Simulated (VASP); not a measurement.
# YTe (Fm-3m) in VASP: notebook, part 2 of 2

VASP 6.6.1. Earlier steps stand in the parts before.

**4. Electric field gradients, LDA (volume scaled by 0.85)**

Input file INCAR:

```
PREC = Accurate
ENCUT = 520
EDIFF = 1E-8
ISMEAR = -1
SIGMA = 0.05
LREAL = F
LASPH = T
NELM = 60
ALGO = Normal
ISIF = 2
LWAVE = F
LCHARG = F
GGA = CA
LEFG = T
NBANDS = 16
```

Input file KPOINTS:

```
regular mesh
0
Gamma
  10 10 10
```

Input file POSCAR:

```
YTe
1.0
    0.0000000000      2.8796954410      2.8796954410
    2.8796954410      0.0000000000      2.8796954410
    2.8796954410      2.8796954410      0.0000000000
Y Te
1 1
Direct
    0.5000000000      0.5000000000      0.5000000000
    0.0000000000      0.0000000000      0.0000000000
```

Potentials or basis: VASP PAW LDA potentials, release 64 (Y_sv, Te).

Run with:

```
cat potpaw_LDA.64/Y_sv/POTCAR potpaw_LDA.64/Te/POTCAR > POTCAR
mpirun -np 1 vasp_std > vasp.out
```

OUTCAR:

```text
PREC = Accurate
   ENCUT = 520
   EDIFF = 1E-8
   ISMEAR = -1
   LREAL = F
   LASPH = T
   NELM = 60
   ISIF = 2
   GGA = CA

 ion  position               nearest neighbor table
   1  0.500  0.500  0.500-   2 2.88   2 2.88   2 2.88   2 2.88   2 2.88   2 2.88
   2  0.000  0.000  0.000-   1 2.88   1 2.88   1 2.88   1 2.88   1 2.88   1 2.88

  LATTYP: Found a face centered cubic cell.
 ALAT       =     5.7593908820

  Lattice vectors:

 A1 = (   0.0000000000,   2.8796954410,   2.8796954410)
 A2 = (   2.8796954410,   0.0000000000,   2.8796954410)
 A3 = (   2.8796954410,   2.8796954410,   0.0000000000)

Analysis of symmetry for initial positions (statically):
=====================================================================
 Subroutine PRICEL returns:
 Original cell was already a primitive cell.

 Routine SETGRP: Setting up the symmetry group for a
 face centered cubic supercell.

 Subroutine GETGRP returns: Found 48 space group operations
 (whereof 48 operations were pure point group operations)
 out of a pool of 48 trial point group operations.

The static configuration has the point symmetry O_h .

Analysis of symmetry for dynamics (positions and initial velocities):
=====================================================================
 Subroutine PRICEL returns:
 Original cell was already a primitive cell.

 Routine SETGRP: Setting up the symmetry group for a
 face centered cubic supercell.

 Subroutine GETGRP returns: Found 48 space group operations
 (whereof 48 operations were pure point group operations)
 out of a pool of 48 trial point group operations.

The dynamic configuration has the point symmetry O_h .

 Subroutine INISYM returns: Found 48 space group operations
 (whereof 48 operations are pure point group operations),
[... 149 lines left out ...]

 k-point     1 :       0.0000    0.0000    0.0000
  band No.  band energies     occupation
      1     -34.5792      2.00000
      2     -14.7667      2.00000
      3     -14.7667      2.00000
      4     -14.7667      2.00000
      5      -5.4592      2.00000
      6       6.5124      2.00000
[... 433 lines left out ...]
      3     -14.8410      2.00000
      4     -14.8333      2.00000
      5      -4.3734      2.00000
      6       2.7843      2.00000
[... 8 lines left out ...]
     15      16.2964      0.00000
     16      16.8028      0.00000

 [... further k-points ...]
[... 5 lines left out ...]
  --------------------------------------------------------------------------------------
  -------------------------------------------------------------------------------------
  Total        4.0679195      4.0679195      4.0679195      0.0000000     -0.0000000      0.0000000
  in kB      136.4624815    136.4624815    136.4624815      0.0000000     -0.0000000      0.0000000
  external PRESSURE =     136.4624815 kB  Pullay stress =       0.0000000 kB

 VOLUME and BASIS-vectors are now :
 -----------------------------------------------------------------------------
  energy-cutoff  :      520.00
  volume of cell :       47.76
      direct lattice vectors                 reciprocal lattice vectors
     0.000000000  2.879695441  2.879695441    -0.173629472  0.173629472  0.173629472
     2.879695441  0.000000000  2.879695441     0.173629472 -0.173629472  0.173629472
     2.879695441  2.879695441  0.000000000     0.173629472  0.173629472 -0.173629472

 POSITION                                       TOTAL-FORCE (eV/Angst)
 -----------------------------------------------------------------------------------
      2.87970      2.87970      2.87970         0.000000      0.000000      0.000000
      0.00000      0.00000      0.00000        -0.000000     -0.000000     -0.000000
 -----------------------------------------------------------------------------------
    total drift:                                0.000000     -0.000000      0.000000

  FREE ENERGIE OF THE ION-ELECTRON SYSTEM (eV)
  ---------------------------------------------------
  free  energy   TOTEN  =       -13.3223544209 eV

  energy  without entropy=      -13.3170658179  energy(sigma->0) =      -13.31971012

 Electric field gradients (V/A^2)
---------------------------------------------------------------------
 ion       V_xx      V_yy      V_zz      V_xy      V_xz      V_yz
---------------------------------------------------------------------
   1       0.000    -0.000    -0.000     0.000     0.000     0.000
   2      -0.000    -0.000    -0.000     0.000     0.000     0.000
---------------------------------------------------------------------

 Electric field gradients after diagonalization (V/A^2)
 (convention: |V_zz| > |V_xx| > |V_yy|)
----------------------------------------------------------------------
 ion       V_xx      V_yy      V_zz     asymmetry (V_yy - V_xx)/ V_zz
----------------------------------------------------------------------
   1      -0.000    -0.000     0.000       0.000
   2      -0.000    -0.000     0.000       0.000
----------------------------------------------------------------------

           NMR quadrupolar parameters

 Cq : quadrupolar parameter    Cq=e*Q*V_zz/h
 eta: asymmetry parameters     (V_yy - V_xx)/ V_zz
 Q  : nuclear electric quadrupole moment in mb (millibarn)
----------------------------------------------------------------------
 ion       Cq(MHz)       eta       Q (mb)
----------------------------------------------------------------------
   1       0.000       0.000       1.000
   2       0.000       0.000       1.000
----------------------------------------------------------------------
```

OSZICAR:

```text
N       E                     dE             d eps       ncg     rms          rms(c)
DAV:   1     0.621386982408E+02    0.62139E+02   -0.73108E+03  1504   0.922E+02
DAV:   2    -0.977960897741E+01   -0.71918E+02   -0.68826E+02  2000   0.214E+02
DAV:   3    -0.136163950725E+02   -0.38368E+01   -0.38014E+01  2376   0.357E+01
DAV:   4    -0.137180054485E+02   -0.10161E+00   -0.10158E+00  1800   0.549E+00
DAV:   5    -0.137206410772E+02   -0.26356E-02   -0.26354E-02  2136   0.705E-01    0.325E+01
DAV:   6    -0.133741736709E+02    0.34647E+00   -0.43976E-01  1816   0.401E+00    0.217E+01
DAV:   7    -0.133429945961E+02    0.31179E-01   -0.37861E-01  2144   0.361E+00    0.207E+00
DAV:   8    -0.133224298255E+02    0.20565E-01   -0.10614E-01  1688   0.211E+00    0.328E-01
DAV:   9    -0.133224163739E+02    0.13452E-04   -0.54847E-03  1848   0.513E-01    0.202E-01
DAV:  10    -0.133223637696E+02    0.52604E-04   -0.46523E-04  1904   0.134E-01    0.131E-01
DAV:  11    -0.133223539355E+02    0.98341E-05   -0.74681E-05  1792   0.672E-02    0.140E-02
DAV:  12    -0.133223544337E+02   -0.49820E-06   -0.36127E-06  1848   0.146E-02    0.816E-03
DAV:  13    -0.133223544449E+02   -0.11222E-07   -0.36680E-07  2264   0.346E-03    0.763E-03
DAV:  14    -0.133223544197E+02    0.25210E-07   -0.85337E-08  1808   0.210E-03    0.107E-03
DAV:  15    -0.133223544209E+02   -0.11826E-08   -0.62463E-09  1240   0.582E-04
   1 F= -.13322354E+02 E0= -.13319710E+02  d E =-.528860E-02
```

stdout:

```text
POSCAR found type information on POSCAR Y Te
 POSCAR found :  2 types and       2 ions
 scaLAPACK will be used
 LDA part: xc-table for (Slater(with rela. corr.)+CA(PZ))
 , standard interpolation
 POSCAR, INCAR and KPOINTS ok, starting setup
 FFT: planning ... GRIDC
 FFT: planning ... GRID_SOFT
 FFT: planning ... GRID
 WAVECAR not read
 entering main loop
ion   1

ion   2
```

It took 37 s on 1 thread of Intel Xeon Platinum 8488C (Sapphire Rapids), shared host; peak memory 0.19 GiB.

What came out:

* Free energy: -13.3224 eV
* Pressure: 13.6 GPa

Caveat: the cell differs from its parent crystal (volume scaled by 0.85); without QUAD_EFG the Cq values of the log hold for a quadrupole moment of 1 mb, not for the nuclei; spin-orbit coupling is left out, which moves the levels of the heavy elements.

**5. Electric field gradients, LDA**

This run uses another cell than the first one, of 28.09 Å³/atom, 2.500 times its volume.

INCAR: that of step 4 with these lines changed.

```diff
@@ -7,3 +7,3 @@
 LASPH = T
-NELM = 60
+NELM = 80
 ALGO = Normal
@@ -12,3 +12,2 @@
 LCHARG = F
-GGA = CA
 LEFG = T
```

KPOINTS is that of step 4.

Input file POSCAR:

```
YTe
1.0
    0.0000000000      3.0400000000      3.0400000000
    3.0400000000      0.0000000000      3.0400000000
    3.0400000000      3.0400000000      0.0000000000
Y Te
1 1
Direct
    0.5000000000      0.5000000000      0.5000000000
    0.0000000000      0.0000000000      0.0000000000
```

Potentials or basis: VASP PAW LDA potentials, release 64 (Y_sv, Te).

Run with:

```
cat potpaw_LDA.64/Y_sv/POTCAR potpaw_LDA.64/Te/POTCAR > POTCAR
mpirun -np 1 vasp_std > vasp.out
```

OUTCAR:

```text
PREC = Accurate
   ENCUT = 520
   EDIFF = 1E-8
   ISMEAR = -1
   LREAL = F
   LASPH = T
   NELM = 80
   ISIF = 2

 ion  position               nearest neighbor table
   1  0.500  0.500  0.500-   2 3.04   2 3.04   2 3.04   2 3.04   2 3.04   2 3.04
   2  0.000  0.000  0.000-   1 3.04   1 3.04   1 3.04   1 3.04   1 3.04   1 3.04

  LATTYP: Found a face centered cubic cell.
 ALAT       =     6.0800000000

  Lattice vectors:

 A1 = (   0.0000000000,   3.0400000000,   3.0400000000)
 A2 = (   3.0400000000,   0.0000000000,   3.0400000000)
 A3 = (   3.0400000000,   3.0400000000,   0.0000000000)

Analysis of symmetry for initial positions (statically):
=====================================================================
 Subroutine PRICEL returns:
 Original cell was already a primitive cell.

 Routine SETGRP: Setting up the symmetry group for a
 face centered cubic supercell.

 Subroutine GETGRP returns: Found 48 space group operations
 (whereof 48 operations were pure point group operations)
 out of a pool of 48 trial point group operations.

The static configuration has the point symmetry O_h .

Analysis of symmetry for dynamics (positions and initial velocities):
=====================================================================
 Subroutine PRICEL returns:
 Original cell was already a primitive cell.

 Routine SETGRP: Setting up the symmetry group for a
 face centered cubic supercell.

 Subroutine GETGRP returns: Found 48 space group operations
 (whereof 48 operations were pure point group operations)
 out of a pool of 48 trial point group operations.

The dynamic configuration has the point symmetry O_h .

 Subroutine INISYM returns: Found 48 space group operations
 (whereof 48 operations are pure point group operations),
 and found     1 'primitive' translations

----------------------------------------------------------------------------------------

                                     Primitive cell

  volume of cell :      56.1889

  direct lattice vectors                    reciprocal lattice vectors
     0.000000000  3.040000000  3.040000000    -0.164473684  0.164473684  0.164473684
     3.040000000  0.000000000  3.040000000     0.164473684 -0.164473684  0.164473684
     3.040000000  3.040000000  0.000000000     0.164473684  0.164473684 -0.164473684

  length of vectors
     4.299209230  4.299209230  4.299209230     0.284876778  0.284876778  0.284876778

  position of ions in fractional coordinates (direct lattice)
     0.500000000  0.500000000  0.500000000
     0.000000000  0.000000000  0.000000000

  ion indices of the primitive-cell ions
   primitive index   ion index
                 1           1
                 2           2

----------------------------------------------------------------------------------------

 KPOINTS: regular mesh

Automatic generation of k-mesh.
 Grid dimensions read from file:
 generate k-points for:   10   10   10

 Generating k-lattice:

  Cartesian coordinates                     Fractional coordinates (reciprocal lattice)
[... 63 lines left out ...]
   NSW    =      0    number of steps for IOM
   IBRION =     -1    ionic relax: 0-MD 1-quasi-New 2-CG
   NFREE  =      0    steps in history (QN), initial steepest desc. (CG)
   ISIF   =      2    stress and relaxation
   ISYM   =      2    0-nonsym 1-usesym 2-fastsym
   POTIM  = 0.5000    time-step for ionic-motion
   TEBEG  =    0.0;   TEEND  =   0.0 temperature during run
   PSTRESS=    0.0 pullay stress
   NELECT =      17.0000    total number of electrons
   NUPDOWN=      -1.0000    fix difference up-down
   EMIN   =  10.00;   EMAX   =-10.00  energy-range for DOS
   EFERMI =   0.00;   METHOD = LEGACY
   ISMEAR =    -1;   SIGMA  =   0.05  broadening in eV -4-tet -1-fermi 0-gaus
   EFERMI_NEDOS =   21; number of points for ismear=-14 and -15
   IALGO  =     38    algorithm
   IMIX   =      4    mixing-type and parameters
     AMIX     =   0.40;   BMIX     =  1.00
     AMIX_MAG =   1.60;   BMIX_MAG =  1.00
  volume/ion in A,a.u.               =      28.09       189.59
  Fermi-wavevector in a.u.,A,eV,Ry     =   1.099025  2.076856 16.433877  1.207856
  Thomas-Fermi vector in A             =   2.235412
   LORBIT       =      0    0 simple, 1 ext, 2 COOP (PROOUT), +10 PAW based schemes
   GGA     = CA    functional components
   LHFCALC =     F    Hartree Fock is set to
   AEXX    =    0.0000 exact exchange contribution
   IVDW    =     0    specifies the selected vdW correction
   LEPSILON=     F    determine dielectric tensor
   LRPA    =     F    only Hartree local field effects (RPA)
 non-spin polarized calculation
  energy-cutoff  :      520.00
  volume of cell :       56.19
 maximum number of plane-waves:      1524
   NGX = 15   NGY = 15   NGZ = 15

 number of electron      17.0000001 magnetization

 Free energy of the ion-electron system (eV)
  ---------------------------------------------------
  ext. energy  EPLUGINS =         0.00000000
  ---------------------------------------------------
  free energy    TOTEN  =       -13.58269166 eV

  energy without entropy =      -13.57431601  energy(sigma->0) =      -13.57850383

 E-fermi :   6.9494     XC(G=0): -10.1525

 val. band max:        6.8632335879   @ k =  -0.4000   0.3000   0.0000
 cond. band min:       7.0083694704   @ k =   0.2000   0.0000   0.0000
 fundamental gap:      0.1451358825
 Fermi energy:         6.9494034241

 k-point     1 :       0.0000    0.0000    0.0000
  band No.  band energies     occupation
      1     -36.5744      2.00000
      2     -16.6982      2.00000
      3     -16.6982      2.00000
      4     -16.6982      2.00000
      5      -6.3654      2.00000
      6       4.7538      2.00000
[... 433 lines left out ...]
      3     -16.7356      2.00000
      4     -16.7319      2.00000
      5      -5.5635      2.00000
      6       1.6256      2.00000
[... 8 lines left out ...]
     15      13.7720      0.00000
     16      14.5137      0.00000

 [... further k-points ...]
[... 5 lines left out ...]
  --------------------------------------------------------------------------------------
  -------------------------------------------------------------------------------------
  Total       -0.5895015     -0.5895015     -0.5895015      0.0000000      0.0000000      0.0000000
  in kB      -16.8091101    -16.8091101    -16.8091101      0.0000000      0.0000000      0.0000000
  external PRESSURE =     -16.8091101 kB  Pullay stress =       0.0000000 kB

 VOLUME and BASIS-vectors are now :
 -----------------------------------------------------------------------------
  energy-cutoff  :      520.00
  volume of cell :       56.19
      direct lattice vectors                 reciprocal lattice vectors
     0.000000000  3.040000000  3.040000000    -0.164473684  0.164473684  0.164473684
     3.040000000  0.000000000  3.040000000     0.164473684 -0.164473684  0.164473684
     3.040000000  3.040000000  0.000000000     0.164473684  0.164473684 -0.164473684

 POSITION                                       TOTAL-FORCE (eV/Angst)
 -----------------------------------------------------------------------------------
      3.04000      3.04000      3.04000        -0.000000      0.000000     -0.000000
      0.00000      0.00000      0.00000         0.000000     -0.000000      0.000000
 -----------------------------------------------------------------------------------
    total drift:                                0.000000     -0.000000      0.000000

  FREE ENERGIE OF THE ION-ELECTRON SYSTEM (eV)
  ---------------------------------------------------
  free  energy   TOTEN  =       -13.5826916610 eV

  energy  without entropy=      -13.5743160078  energy(sigma->0) =      -13.57850383

 Electric field gradients (V/A^2)
---------------------------------------------------------------------
 ion       V_xx      V_yy      V_zz      V_xy      V_xz      V_yz
---------------------------------------------------------------------
   1      -0.000     0.000    -0.000     0.000     0.000     0.000
   2      -0.000    -0.000    -0.000     0.000     0.000     0.000
---------------------------------------------------------------------

 Electric field gradients after diagonalization (V/A^2)
 (convention: |V_zz| > |V_xx| > |V_yy|)
----------------------------------------------------------------------
 ion       V_xx      V_yy      V_zz     asymmetry (V_yy - V_xx)/ V_zz
----------------------------------------------------------------------
   1      -0.000    -0.000     0.000       0.000
   2      -0.000    -0.000     0.000       0.000
----------------------------------------------------------------------

           NMR quadrupolar parameters

 Cq : quadrupolar parameter    Cq=e*Q*V_zz/h
 eta: asymmetry parameters     (V_yy - V_xx)/ V_zz
 Q  : nuclear electric quadrupole moment in mb (millibarn)
----------------------------------------------------------------------
 ion       Cq(MHz)       eta       Q (mb)
----------------------------------------------------------------------
   1       0.000       0.000       1.000
   2       0.000       0.000       1.000
----------------------------------------------------------------------
```

It took 34 s on 1 thread of Intel Xeon Platinum 8488C (Sapphire Rapids), shared host; peak memory 0.19 GiB.

What came out:

```yaml
Free_energy: -13.5827 eV
Pressure: -1.7 GPa
```

Caveat: without QUAD_EFG the Cq values of the log hold for a quadrupole moment of 1 mb, not for the nuclei; spin-orbit coupling is left out, which moves the levels of the heavy elements.

**6. Overview**

| cell | gap on the mesh (eV) | pressure (GPa) |
| --- | --- | --- |
| a = 3.168 Å, angles 60.0°, 2 atoms | none | 401.2 |
| a = 3.906 Å, angles 60.0°, 2 atoms | none | 33.9 |
| a = 4.073 Å, angles 60.0°, 2 atoms | none | 13.6 |
| a = 4.299 Å, angles 60.0°, 2 atoms | none | -1.7 |

Alike in all rows: task electric field gradients; level LDA; potentials or basis VASP PAW LDA potentials, release 64 (Y_sv, Te); no spin polarisation; k mesh 10 × 10 × 10; cutoff (eV) 520; smearing fermi-dirac 0.05 eV.

Caveats: spin-orbit coupling is left out, which moves the levels of the heavy elements.

Absolute energies hang on the potentials; compare differences alone.
